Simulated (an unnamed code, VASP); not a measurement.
This is a calculation of Mg3Mn for the unnamed code.

input.yaml

```yaml
crystal:
  lattice:
    - [3.0533116154, 0.0, 0.0]
    - [0.0, 4.8342373406, 0.0]
    - [0.0, 0.0, 5.22980296]
  atoms:
    - { symbol: Mn, position: [0.0, 0.0, 0.167716], spin: 4.0 }
    - { symbol: Mg, position: [0.0, 0.5, 0.842277] }
    - { symbol: Mg, position: [0.5, 0.5, 0.323852] }
    - { symbol: Mg, position: [0.5, 0.0, 0.666154] }
hamiltonian:
  xc: pbe
  pseudopotentials: { kind: paw }
magnetization:
  spin_polarized: true
kpoints:
  mp_grid: { grid: [9, 6, 5] }
scf:
  occupations: { method: fermi_dirac, width: 0.05 }
output:
  forces: true
  stress: true
  eigenvalues: true
```

Potentials or basis: unnamed-code PAW.

The run is started by

```sh
$ dft run input.yaml --threads 2 --pin off --max-ram 5120MiB --backend cpu --events-out ev --progress --plain --runs-dir out
```

Task: Translate it to VASP 6.6.1. Potentials there: VASP PAW PBE potentials, release 64 (Mn_pv, Mg).

Result: As run (the cutoff follows the program's own potentials):

File INCAR:

```
SYSTEM = Mg3Mn
PREC     = Accurate       ! precision mode
ENCUT    = 520            ! plane-wave cutoff, eV
EDIFF    = 1E-7           ! SCF threshold, eV
ISMEAR   = -1             ! smearing method
SIGMA    = 0.05           ! smearing width, eV
LREAL    = .FALSE.        ! projectors in reciprocal space
LASPH    = .TRUE.         ! aspherical terms in the spheres
NELM     = 120            ! most SCF steps
ALGO     = Normal         ! electronic algorithm
ISIF     = 2              ! what is computed and relaxed
LWAVE    = .FALSE.        ! write WAVECAR
LCHARG   = .FALSE.        ! write CHGCAR
ISPIN    = 2              ! spin polarisation
MAGMOM   = 4 0 0 0        ! initial moments
LORBIT   = 11             ! projections on sites
LMAXMIX  = 4              ! l up to which the mixer works
GGA      = PE             ! functional
NBANDS   = 22             ! bands
```

File KPOINTS:

```
regular mesh
0
G
  9 6 5
  0 0 0
```

The input POSCAR:

```
Mg3Mn
1.0
    3.0533116154      0.0000000000      0.0000000000
    0.0000000000      4.8342373406      0.0000000000
    0.0000000000      0.0000000000      5.2298029600
Mn Mg
1 3
Direct
    0.0000000000      0.0000000000      0.1677160000
    0.0000000000      0.5000000000      0.8422770000
    0.5000000000      0.5000000000      0.3238520000
    0.5000000000      0.0000000000      0.6661540000
```

Potentials or basis: VASP PAW PBE potentials, release 64 (Mn_pv, Mg).

Run with:

```bash
$ cat potpaw_PBE.64/Mn_pv/POTCAR potpaw_PBE.64/Mg/POTCAR > POTCAR
$ mpirun -np 1 vasp_std > vasp.out
```

Both were run:

|  | VASP | unnamed code | unnamed code less VASP |
| --- | --- | --- | --- |
| gap on the k mesh at the Fermi level (eV) | none | none | - |
| pressure (GPa) | 1.7 | 1.7 | +0.08 |
| largest component of the traceless stress (GPa) | 0.22 | 0.23 | +0.014 |
| rms of the force components (eV/Å) | 0.018 | 0.019 | +0.0008 |
| net moment per atom (μB) | 0.91 | 0.91 | 0.000 |
| size of the moment on the site where the two differ most (μB) | 3.63 | 3.72 | +0.093 |

Site moments also hang on the region over which each program counts them. Atom by atom the forces differ by 0.001 eV/Å (rms over components). A gap of «none» marks a metal or a gap that the smearing closes. With one functional, cell and mesh, what is left measures potentials, basis and numerics. The two sets of potentials don't hold the same shells in valence.

Time and hardware:

- unnamed code: 28 s of wall time on 2 threads of an Intel Xeon at 2.5 GHz (Skylake/Cascade Lake), started by `dft run input.yaml --threads 2 --pin off --max-ram 5120MiB --backend cpu --events-out ev --progress --plain --runs-dir out`.

Each time is that of a single run on a host shared with other jobs, which can slow it. A time includes anything else that the run computed. The unnamed code was a development build.
